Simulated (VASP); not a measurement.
# MnAu (Pm-3m) in VASP: further runs, part 3 of 8

VASP 6.6.1. The steps go on from the part before.

### 24 Equation of state, LDA, collinear spin, ferromagnetic start, 16.01 Å³/atom

Input file INCAR:

```
SYSTEM = MnAu
PREC = Accurate ; ENCUT = 450
EDIFF = 1E-6 ; ISMEAR = -1
SIGMA = 0.15 ; LREAL = .FALSE.
LASPH = .TRUE. ; NELM = 100
ALGO = Normal ; ISIF = 2
LWAVE = .FALSE. ; LCHARG = .FALSE.
ISPIN = 2 ; MAGMOM = 0 4
LORBIT = 11 ; LMAXMIX = 4
ADDGRID = .FALSE.
```

Input file KPOINTS:

```
Automatic mesh
0
G
  4 4 4
  0 0 0
```

Input file POSCAR:

```
MnAu
1.0
    3.1753542579      0.0000000000      0.0000000000
    0.0000000000      3.1753542579      0.0000000000
    0.0000000000      0.0000000000      3.1753542579
Au Mn
1 1
Direct
    0.0000000000      0.0000000000      0.0000000000
    0.5000000000      0.5000000000      0.5000000000
```

Potentials or basis: VASP PAW LDA potentials, release 64 (Au, Mn_pv).

The run is started by

```sh
$ cat potpaw_LDA.64/Au/POTCAR potpaw_LDA.64/Mn_pv/POTCAR > POTCAR
$ mpirun -np 1 vasp_std > vasp.out
```

Wall time 12 s (1 thread of Intel Xeon Platinum 8259CL at 2.50GHz (Skylake/Cascade Lake), shared host); peak memory 0.14 GiB.

The run converged, but some of its settings lie outside the range that counts as converged, so its numbers aren't taken as properties of the crystal.

Results:

| Item | Value |
| --- | --- |
| Free energy | -14.0315 eV |
| Pressure | -9.3 GPa |
| Band gap on the k mesh | none (metal or under the smearing width) |
| Net moment | 4.02 μB per cell |
| Site moments | Au +0.11; Mn +3.72 μB |
| Valence electrons inside the program's atomic spheres | Au 9.74; Mn 11.46 |

Caveat: the k mesh is coarse (spacing up to 0.49 Å⁻¹), so the values aren't converged.

### 25 Equation of state, LDA, collinear spin, ferromagnetic start, 17.00 Å³/atom

INCAR is that of step 24.

KPOINTS is that of step 24.

Input file POSCAR:

```
MnAu
1.0
    3.2395201165      0.0000000000      0.0000000000
    0.0000000000      3.2395201165      0.0000000000
    0.0000000000      0.0000000000      3.2395201165
Au Mn
1 1
Direct
    0.0000000000      0.0000000000      0.0000000000
    0.5000000000      0.5000000000      0.5000000000
```

The run is started by

```sh
$ cat potpaw_LDA.64/Au/POTCAR potpaw_LDA.64/Mn_pv/POTCAR > POTCAR
$ mpirun -np 1 vasp_std > vasp.out
```

It took 11 s on 1 thread of Intel Xeon Platinum 8259CL at 2.50GHz (Skylake/Cascade Lake), shared host; peak memory 0.14 GiB.

The run converged, but some of its settings lie outside the range that counts as converged, so its numbers aren't taken as properties of the crystal.

What came out:

```yaml
Free_energy: -13.8837 eV
Pressure: -14.9 GPa
Band_gap_on_the_k_mesh: none (metal or under the smearing width)
Net_moment: 4.13 μB per cell
Site_moments: Au +0.10; Mn +3.83 μB
Valence_electrons_inside_the_program's_atomic_spheres: Au 9.68; Mn 11.40
```

Caveat: the k mesh is coarse (spacing up to 0.48 Å⁻¹), so the values aren't converged.

### 26 Equation of state, LDA, collinear spin, ferromagnetic start, 16.01 Å³/atom

Changes to INCAR since step 25:

```diff
@@ -1,3 +1,3 @@
 SYSTEM = MnAu
-PREC = Accurate ; ENCUT = 450
+PREC = Accurate ; ENCUT = 550
 EDIFF = 1E-6 ; ISMEAR = -1
```

KPOINTS is that of step 25.

Input file POSCAR:

```
MnAu
1.0
    3.1753542579      0.0000000000      0.0000000000
    0.0000000000      3.1753542579      0.0000000000
    0.0000000000      0.0000000000      3.1753542579
Au Mn
1 1
Direct
    0.0000000000      0.0000000000      0.0000000000
    0.5000000000      0.5000000000      0.5000000000
```

The run is started by

```sh
$ cat potpaw_LDA.64/Au/POTCAR potpaw_LDA.64/Mn_pv/POTCAR > POTCAR
$ mpirun -np 1 vasp_std > vasp.out
```

It took 13 s on 1 thread of Intel Xeon Platinum 8259CL at 2.50GHz (Skylake/Cascade Lake), shared host; peak memory 0.14 GiB.

These settings aren't checked as converged: the numbers below hold their error.

What came out:

| Item | Value |
| --- | --- |
| Free energy | -14.0320 eV |
| Pressure | -9.1 GPa |
| Band gap on the k mesh | none (metal or under the smearing width) |
| Net moment | 4.02 μB per cell |
| Site moments | Au +0.11; Mn +3.72 μB |
| Valence electrons inside the program's atomic spheres | Au 9.74; Mn 11.46 |

Caveat: the k mesh is coarse (spacing up to 0.49 Å⁻¹), so the values aren't converged.

### 27 Equation of state, LDA, collinear spin, ferromagnetic start, 17.00 Å³/atom

INCAR is that of step 26.

KPOINTS is that of step 26.

Input file POSCAR:

```
MnAu
1.0
    3.2395201165      0.0000000000      0.0000000000
    0.0000000000      3.2395201165      0.0000000000
    0.0000000000      0.0000000000      3.2395201165
Au Mn
1 1
Direct
    0.0000000000      0.0000000000      0.0000000000
    0.5000000000      0.5000000000      0.5000000000
```

Potentials or basis: VASP PAW LDA potentials, release 64 (Au, Mn_pv).

The run is started by

```sh
$ cat potpaw_LDA.64/Au/POTCAR potpaw_LDA.64/Mn_pv/POTCAR > POTCAR
$ mpirun -np 1 vasp_std > vasp.out
```

Run time: 18 s. Hardware: 1 thread of Intel Xeon Platinum 8259CL at 2.50GHz (Skylake/Cascade Lake), shared host; peak memory 0.15 GiB.

These settings aren't checked as converged: the numbers below hold their error.

What came out:

```yaml
Free_energy: -13.8838 eV
Pressure: -14.6 GPa
Band_gap_on_the_k_mesh: none (metal or under the smearing width)
Net_moment: 4.13 μB per cell
Site_moments: Au +0.10; Mn +3.83 μB
Valence_electrons_inside_the_program's_atomic_spheres: Au 9.68; Mn 11.40
```

Caveat: the k mesh is coarse (spacing up to 0.48 Å⁻¹), so the values aren't converged.

### 28 Equation of state, LDA, collinear spin, ferromagnetic start, 16.01 Å³/atom

Changes to INCAR since step 27:

```diff
@@ -1,3 +1,3 @@
 SYSTEM = MnAu
-PREC = Accurate ; ENCUT = 550
+PREC = Accurate ; ENCUT = 700
 EDIFF = 1E-6 ; ISMEAR = -1
```

KPOINTS is that of step 27.

Input file POSCAR:

```
MnAu
1.0
    3.1753542579      0.0000000000      0.0000000000
    0.0000000000      3.1753542579      0.0000000000
    0.0000000000      0.0000000000      3.1753542579
Au Mn
1 1
Direct
    0.0000000000      0.0000000000      0.0000000000
    0.5000000000      0.5000000000      0.5000000000
```

The run is started by

```sh
$ cat potpaw_LDA.64/Au/POTCAR potpaw_LDA.64/Mn_pv/POTCAR > POTCAR
$ mpirun -np 1 vasp_std > vasp.out
```

It took 22 s on 1 thread of Intel Xeon Platinum 8259CL at 2.50GHz (Skylake/Cascade Lake), shared host; peak memory 0.15 GiB.

These settings aren't checked as converged: the numbers below hold their error.

What came out:

```yaml
Free_energy: -14.0318 eV
Pressure: -9.1 GPa
Band_gap_on_the_k_mesh: none (metal or under the smearing width)
Net_moment: 4.02 μB per cell
Site_moments: Au +0.11; Mn +3.72 μB
Valence_electrons_inside_the_program's_atomic_spheres: Au 9.74; Mn 11.46
```

Caveat: the k mesh is coarse (spacing up to 0.49 Å⁻¹), so the values aren't converged.

### 29 Equation of state, LDA, collinear spin, ferromagnetic start, 17.00 Å³/atom

INCAR is that of step 28.

KPOINTS is that of step 28.

Input file POSCAR:

```
MnAu
1.0
    3.2395201165      0.0000000000      0.0000000000
    0.0000000000      3.2395201165      0.0000000000
    0.0000000000      0.0000000000      3.2395201165
Au Mn
1 1
Direct
    0.0000000000      0.0000000000      0.0000000000
    0.5000000000      0.5000000000      0.5000000000
```

The run is started by

```sh
$ cat potpaw_LDA.64/Au/POTCAR potpaw_LDA.64/Mn_pv/POTCAR > POTCAR
$ mpirun -np 1 vasp_std > vasp.out
```

It took 17 s on 1 thread of Intel Xeon Platinum 8259CL at 2.50GHz (Skylake/Cascade Lake), shared host; peak memory 0.16 GiB.

The run converged, but some of its settings lie outside the range that counts as converged, so its numbers aren't taken as properties of the crystal.

What came out:

* Free energy: -13.8836 eV
* Pressure: -14.6 GPa
* Band gap on the k mesh: none (metal or under the smearing width)
* Net moment: 4.13 μB per cell
* Site moments: Au +0.10; Mn +3.83 μB
* Valence electrons inside the program's atomic spheres: Au 9.68; Mn 11.40

Caveat: the k mesh is coarse (spacing up to 0.48 Å⁻¹), so the values aren't converged.

### 30 Equation of state, LDA, collinear spin, ferromagnetic start, 16.01 Å³/atom

Changes to INCAR since step 29:

```diff
@@ -1,3 +1,3 @@
 SYSTEM = MnAu
-PREC = Accurate ; ENCUT = 700
+PREC = Accurate ; ENCUT = 300
 EDIFF = 1E-6 ; ISMEAR = -1
```

Input file KPOINTS:

```
Automatic mesh
0
G
  11 11 11
  0 0 0
```

Input file POSCAR:

```
MnAu
1.0
    3.1753542579      0.0000000000      0.0000000000
    0.0000000000      3.1753542579      0.0000000000
    0.0000000000      0.0000000000      3.1753542579
Au Mn
1 1
Direct
    0.0000000000      0.0000000000      0.0000000000
    0.5000000000      0.5000000000      0.5000000000
```

Potentials or basis: VASP PAW LDA potentials, release 64 (Au, Mn_pv).

The run is started by

```sh
$ cat potpaw_LDA.64/Au/POTCAR potpaw_LDA.64/Mn_pv/POTCAR > POTCAR
$ mpirun -np 1 vasp_std > vasp.out
```

Run time: 26 s. Hardware: 1 thread of Intel Xeon Platinum 8259CL at 2.50GHz (Skylake/Cascade Lake), shared host; peak memory 0.13 GiB.

These settings aren't checked as converged: the numbers below hold their error.

Results:

```
Free energy                                           : -13.9504 eV
Band gap on the k mesh                                : none (metal or under the smearing width)
Net moment                                            : 3.90 μB per cell
Site moments                                          : Au +0.08; Mn +3.65 μB
Valence electrons inside the program's atomic spheres : Au 9.74; Mn 11.47
```

Caveat: the cutoff is under 1.25 times the usual one of these potentials, so pressure, stress and relaxed cells hold a basis-set (Pulay) error.

### 31 Equation of state, LDA, collinear spin, ferromagnetic start, 17.00 Å³/atom

INCAR is that of step 30.

KPOINTS is that of step 30.

Input file POSCAR:

```
MnAu
1.0
    3.2395201165      0.0000000000      0.0000000000
    0.0000000000      3.2395201165      0.0000000000
    0.0000000000      0.0000000000      3.2395201165
Au Mn
1 1
Direct
    0.0000000000      0.0000000000      0.0000000000
    0.5000000000      0.5000000000      0.5000000000
```

The run is started by

```sh
$ cat potpaw_LDA.64/Au/POTCAR potpaw_LDA.64/Mn_pv/POTCAR > POTCAR
$ mpirun -np 1 vasp_std > vasp.out
```

Wall time 23 s (1 thread of Intel Xeon Platinum 8259CL at 2.50GHz (Skylake/Cascade Lake), shared host); peak memory 0.14 GiB.

The run converged, but some of its settings lie outside the range that counts as converged, so its numbers aren't taken as properties of the crystal.

Results:

| Item | Value |
| --- | --- |
| Free energy | -13.8082 eV |
| Band gap on the k mesh | none (metal or under the smearing width) |
| Net moment | 4.01 μB per cell |
| Site moments | Au +0.07; Mn +3.76 μB |
| Valence electrons inside the program's atomic spheres | Au 9.68; Mn 11.41 |

Caveat: the cutoff is under 1.25 times the usual one of these potentials, so pressure, stress and relaxed cells hold a basis-set (Pulay) error.

### 32 Equation of state, LDA, collinear spin, ferromagnetic start, 16.01 Å³/atom

Changes to INCAR since step 31:

```diff
@@ -1,3 +1,3 @@
 SYSTEM = MnAu
-PREC = Accurate ; ENCUT = 300
+PREC = Accurate ; ENCUT = 350
 EDIFF = 1E-6 ; ISMEAR = -1
```

KPOINTS is that of step 31.

Input file POSCAR:

```
MnAu
1.0
    3.1753542579      0.0000000000      0.0000000000
    0.0000000000      3.1753542579      0.0000000000
    0.0000000000      0.0000000000      3.1753542579
Au Mn
1 1
Direct
    0.0000000000      0.0000000000      0.0000000000
    0.5000000000      0.5000000000      0.5000000000
```

The run is started by

```sh
$ cat potpaw_LDA.64/Au/POTCAR potpaw_LDA.64/Mn_pv/POTCAR > POTCAR
$ mpirun -np 1 vasp_std > vasp.out
```

It took 26 s on 1 thread of Intel Xeon Platinum 8259CL at 2.50GHz (Skylake/Cascade Lake), shared host; peak memory 0.14 GiB.

The run converged, but some of its settings lie outside the range that counts as converged, so its numbers aren't taken as properties of the crystal.

What came out:

* Free energy: -13.9391 eV
* Pressure: -9.3 GPa
* Band gap on the k mesh: none (metal or under the smearing width)
* Net moment: 3.90 μB per cell
* Site moments: Au +0.08; Mn +3.65 μB
* Valence electrons inside the program's atomic spheres: Au 9.74; Mn 11.47

### 33 Equation of state, LDA, collinear spin, ferromagnetic start, 17.00 Å³/atom

INCAR is that of step 32.

KPOINTS is that of step 32.

Input file POSCAR:

```
MnAu
1.0
    3.2395201165      0.0000000000      0.0000000000
    0.0000000000      3.2395201165      0.0000000000
    0.0000000000      0.0000000000      3.2395201165
Au Mn
1 1
Direct
    0.0000000000      0.0000000000      0.0000000000
    0.5000000000      0.5000000000      0.5000000000
```

Potentials or basis: VASP PAW LDA potentials, release 64 (Au, Mn_pv).

The run is started by

```sh
$ cat potpaw_LDA.64/Au/POTCAR potpaw_LDA.64/Mn_pv/POTCAR > POTCAR
$ mpirun -np 1 vasp_std > vasp.out
```

Wall time 28 s (1 thread of Intel Xeon Platinum 8259CL at 2.50GHz (Skylake/Cascade Lake), shared host); peak memory 0.14 GiB.

These settings aren't checked as converged: the numbers below hold their error.

What came out:

```yaml
Free_energy: -13.7970 eV
Pressure: -14.7 GPa
Band_gap_on_the_k_mesh: none (metal or under the smearing width)
Net_moment: 4.01 μB per cell
Site_moments: Au +0.07; Mn +3.76 μB
Valence_electrons_inside_the_program's_atomic_spheres: Au 9.69; Mn 11.41
```

### 34 Equation of state, LDA, collinear spin, ferromagnetic start, 16.01 Å³/atom

Changes to INCAR since step 33:

```diff
@@ -1,3 +1,3 @@
 SYSTEM = MnAu
-PREC = Accurate ; ENCUT = 350
+PREC = Accurate ; ENCUT = 400
 EDIFF = 1E-6 ; ISMEAR = -1
```

KPOINTS is that of step 33.

Input file POSCAR:

```
MnAu
1.0
    3.1753542579      0.0000000000      0.0000000000
    0.0000000000      3.1753542579      0.0000000000
    0.0000000000      0.0000000000      3.1753542579
Au Mn
1 1
Direct
    0.0000000000      0.0000000000      0.0000000000
    0.5000000000      0.5000000000      0.5000000000
```

The run is started by

```sh
$ cat potpaw_LDA.64/Au/POTCAR potpaw_LDA.64/Mn_pv/POTCAR > POTCAR
$ mpirun -np 1 vasp_std > vasp.out
```

It took 32 s on 1 thread of Intel Xeon Platinum 8259CL at 2.50GHz (Skylake/Cascade Lake), shared host; peak memory 0.16 GiB.

These settings aren't checked as converged: the numbers below hold their error.

Results:

| Item | Value |
| --- | --- |
| Free energy | -13.9340 eV |
| Pressure | -9.2 GPa |
| Band gap on the k mesh | none (metal or under the smearing width) |
| Net moment | 3.90 μB per cell |
| Site moments | Au +0.08; Mn +3.65 μB |
| Valence electrons inside the program's atomic spheres | Au 9.74; Mn 11.48 |

### 35 Equation of state, LDA, collinear spin, ferromagnetic start, 17.00 Å³/atom

INCAR is that of step 34.

KPOINTS is that of step 34.

Input file POSCAR:

```
MnAu
1.0
    3.2395201165      0.0000000000      0.0000000000
    0.0000000000      3.2395201165      0.0000000000
    0.0000000000      0.0000000000      3.2395201165
Au Mn
1 1
Direct
    0.0000000000      0.0000000000      0.0000000000
    0.5000000000      0.5000000000      0.5000000000
```

The run is started by

```sh
$ cat potpaw_LDA.64/Au/POTCAR potpaw_LDA.64/Mn_pv/POTCAR > POTCAR
$ mpirun -np 1 vasp_std > vasp.out
```

It took 38 s on 1 thread of Intel Xeon Platinum 8259CL at 2.50GHz (Skylake/Cascade Lake), shared host; peak memory 0.16 GiB.

These settings aren't checked as converged: the numbers below hold their error.

What came out:

```yaml
Free_energy: -13.7920 eV
Pressure: -14.7 GPa
Band_gap_on_the_k_mesh: none (metal or under the smearing width)
Net_moment: 4.01 μB per cell
Site_moments: Au +0.07; Mn +3.76 μB
Valence_electrons_inside_the_program's_atomic_spheres: Au 9.68; Mn 11.41
```

### 36 Equation of state, LDA, collinear spin, ferromagnetic start, 16.01 Å³/atom

Changes to INCAR since step 35:

```diff
@@ -1,3 +1,3 @@
 SYSTEM = MnAu
-PREC = Accurate ; ENCUT = 400
+PREC = Accurate ; ENCUT = 300
 EDIFF = 1E-6 ; ISMEAR = -1
```

Input file KPOINTS:

```
Automatic mesh
0
G
  13 13 13
  0 0 0
```

Input file POSCAR:

```
MnAu
1.0
    3.1753542579      0.0000000000      0.0000000000
    0.0000000000      3.1753542579      0.0000000000
    0.0000000000      0.0000000000      3.1753542579
Au Mn
1 1
Direct
    0.0000000000      0.0000000000      0.0000000000
    0.5000000000      0.5000000000      0.5000000000
```

Potentials or basis: VASP PAW LDA potentials, release 64 (Au, Mn_pv).

The run is started by

```sh
$ cat potpaw_LDA.64/Au/POTCAR potpaw_LDA.64/Mn_pv/POTCAR > POTCAR
$ mpirun -np 1 vasp_std > vasp.out
```

Wall time 32 s (1 thread of Intel Xeon Platinum 8259CL at 2.50GHz (Skylake/Cascade Lake), shared host); peak memory 0.14 GiB.

These settings aren't checked as converged: the numbers below hold their error.

Results:

```
Free energy                                           : -13.9498 eV
Band gap on the k mesh                                : none (metal or under the smearing width)
Net moment                                            : 3.90 μB per cell
Site moments                                          : Au +0.09; Mn +3.65 μB
Valence electrons inside the program's atomic spheres : Au 9.74; Mn 11.47
```

Caveat: the cutoff is under 1.25 times the usual one of these potentials, so pressure, stress and relaxed cells hold a basis-set (Pulay) error.

### 37 Equation of state, LDA, collinear spin, ferromagnetic start, 17.00 Å³/atom

INCAR is that of step 36.

KPOINTS is that of step 36.

Input file POSCAR:

```
MnAu
1.0
    3.2395201165      0.0000000000      0.0000000000
    0.0000000000      3.2395201165      0.0000000000
    0.0000000000      0.0000000000      3.2395201165
Au Mn
1 1
Direct
    0.0000000000      0.0000000000      0.0000000000
    0.5000000000      0.5000000000      0.5000000000
```

The run is started by

```sh
$ cat potpaw_LDA.64/Au/POTCAR potpaw_LDA.64/Mn_pv/POTCAR > POTCAR
$ mpirun -np 1 vasp_std > vasp.out
```

Wall time 33 s (1 thread of Intel Xeon Platinum 8259CL at 2.50GHz (Skylake/Cascade Lake), shared host); peak memory 0.14 GiB.

The run converged, but some of its settings lie outside the range that counts as converged, so its numbers aren't taken as properties of the crystal.

Results:

```yaml
Free_energy: -13.8079 eV
Band_gap_on_the_k_mesh: none (metal or under the smearing width)
Net_moment: 4.02 μB per cell
Site_moments: Au +0.07; Mn +3.76 μB
Valence_electrons_inside_the_program's_atomic_spheres: Au 9.68; Mn 11.41
```

Caveat: the cutoff is under 1.25 times the usual one of these potentials, so pressure, stress and relaxed cells hold a basis-set (Pulay) error.

### 38 Equation of state, LDA, collinear spin, ferromagnetic start, 16.01 Å³/atom

Changes to INCAR since step 37:

```diff
@@ -1,3 +1,3 @@
 SYSTEM = MnAu
-PREC = Accurate ; ENCUT = 300
+PREC = Accurate ; ENCUT = 450
 EDIFF = 1E-6 ; ISMEAR = -1
```

Input file KPOINTS:

```
Automatic mesh
0
G
  11 11 11
  0 0 0
```

Input file POSCAR:

```
MnAu
1.0
    3.1753542579      0.0000000000      0.0000000000
    0.0000000000      3.1753542579      0.0000000000
    0.0000000000      0.0000000000      3.1753542579
Au Mn
1 1
Direct
    0.0000000000      0.0000000000      0.0000000000
    0.5000000000      0.5000000000      0.5000000000
```

The run is started by

```sh
$ cat potpaw_LDA.64/Au/POTCAR potpaw_LDA.64/Mn_pv/POTCAR > POTCAR
$ mpirun -np 1 vasp_std > vasp.out
```

Wall time 33 s (1 thread of Intel Xeon Platinum 8259CL at 2.50GHz (Skylake/Cascade Lake), shared host); peak memory 0.17 GiB.

The run converged, but some of its settings lie outside the range that counts as converged, so its numbers aren't taken as properties of the crystal.

What came out:

```
Free energy                                           : -13.9336 eV
Pressure                                              : -8.9 GPa
Band gap on the k mesh                                : none (metal or under the smearing width)
Net moment                                            : 3.90 μB per cell
Site moments                                          : Au +0.08; Mn +3.65 μB
Valence electrons inside the program's atomic spheres : Au 9.74; Mn 11.48
```

### 39 Equation of state, LDA, collinear spin, ferromagnetic start, 17.00 Å³/atom

INCAR is that of step 38.

KPOINTS is that of step 38.

Input file POSCAR:

```
MnAu
1.0
    3.2395201165      0.0000000000      0.0000000000
    0.0000000000      3.2395201165      0.0000000000
    0.0000000000      0.0000000000      3.2395201165
Au Mn
1 1
Direct
    0.0000000000      0.0000000000      0.0000000000
    0.5000000000      0.5000000000      0.5000000000
```

Potentials or basis: VASP PAW LDA potentials, release 64 (Au, Mn_pv).

The run is started by

```sh
$ cat potpaw_LDA.64/Au/POTCAR potpaw_LDA.64/Mn_pv/POTCAR > POTCAR
$ mpirun -np 1 vasp_std > vasp.out
```

Wall time 37 s (1 thread of Intel Xeon Platinum 8259CL at 2.50GHz (Skylake/Cascade Lake), shared host); peak memory 0.17 GiB.

The run converged, but some of its settings lie outside the range that counts as converged, so its numbers aren't taken as properties of the crystal.

Results:

```
Free energy                                           : -13.7916 eV
Pressure                                              : -14.4 GPa
Band gap on the k mesh                                : none (metal or under the smearing width)
Net moment                                            : 4.01 μB per cell
Site moments                                          : Au +0.07; Mn +3.76 μB
Valence electrons inside the program's atomic spheres : Au 9.68; Mn 11.41
```

(Part 3 of 8 ends here.)
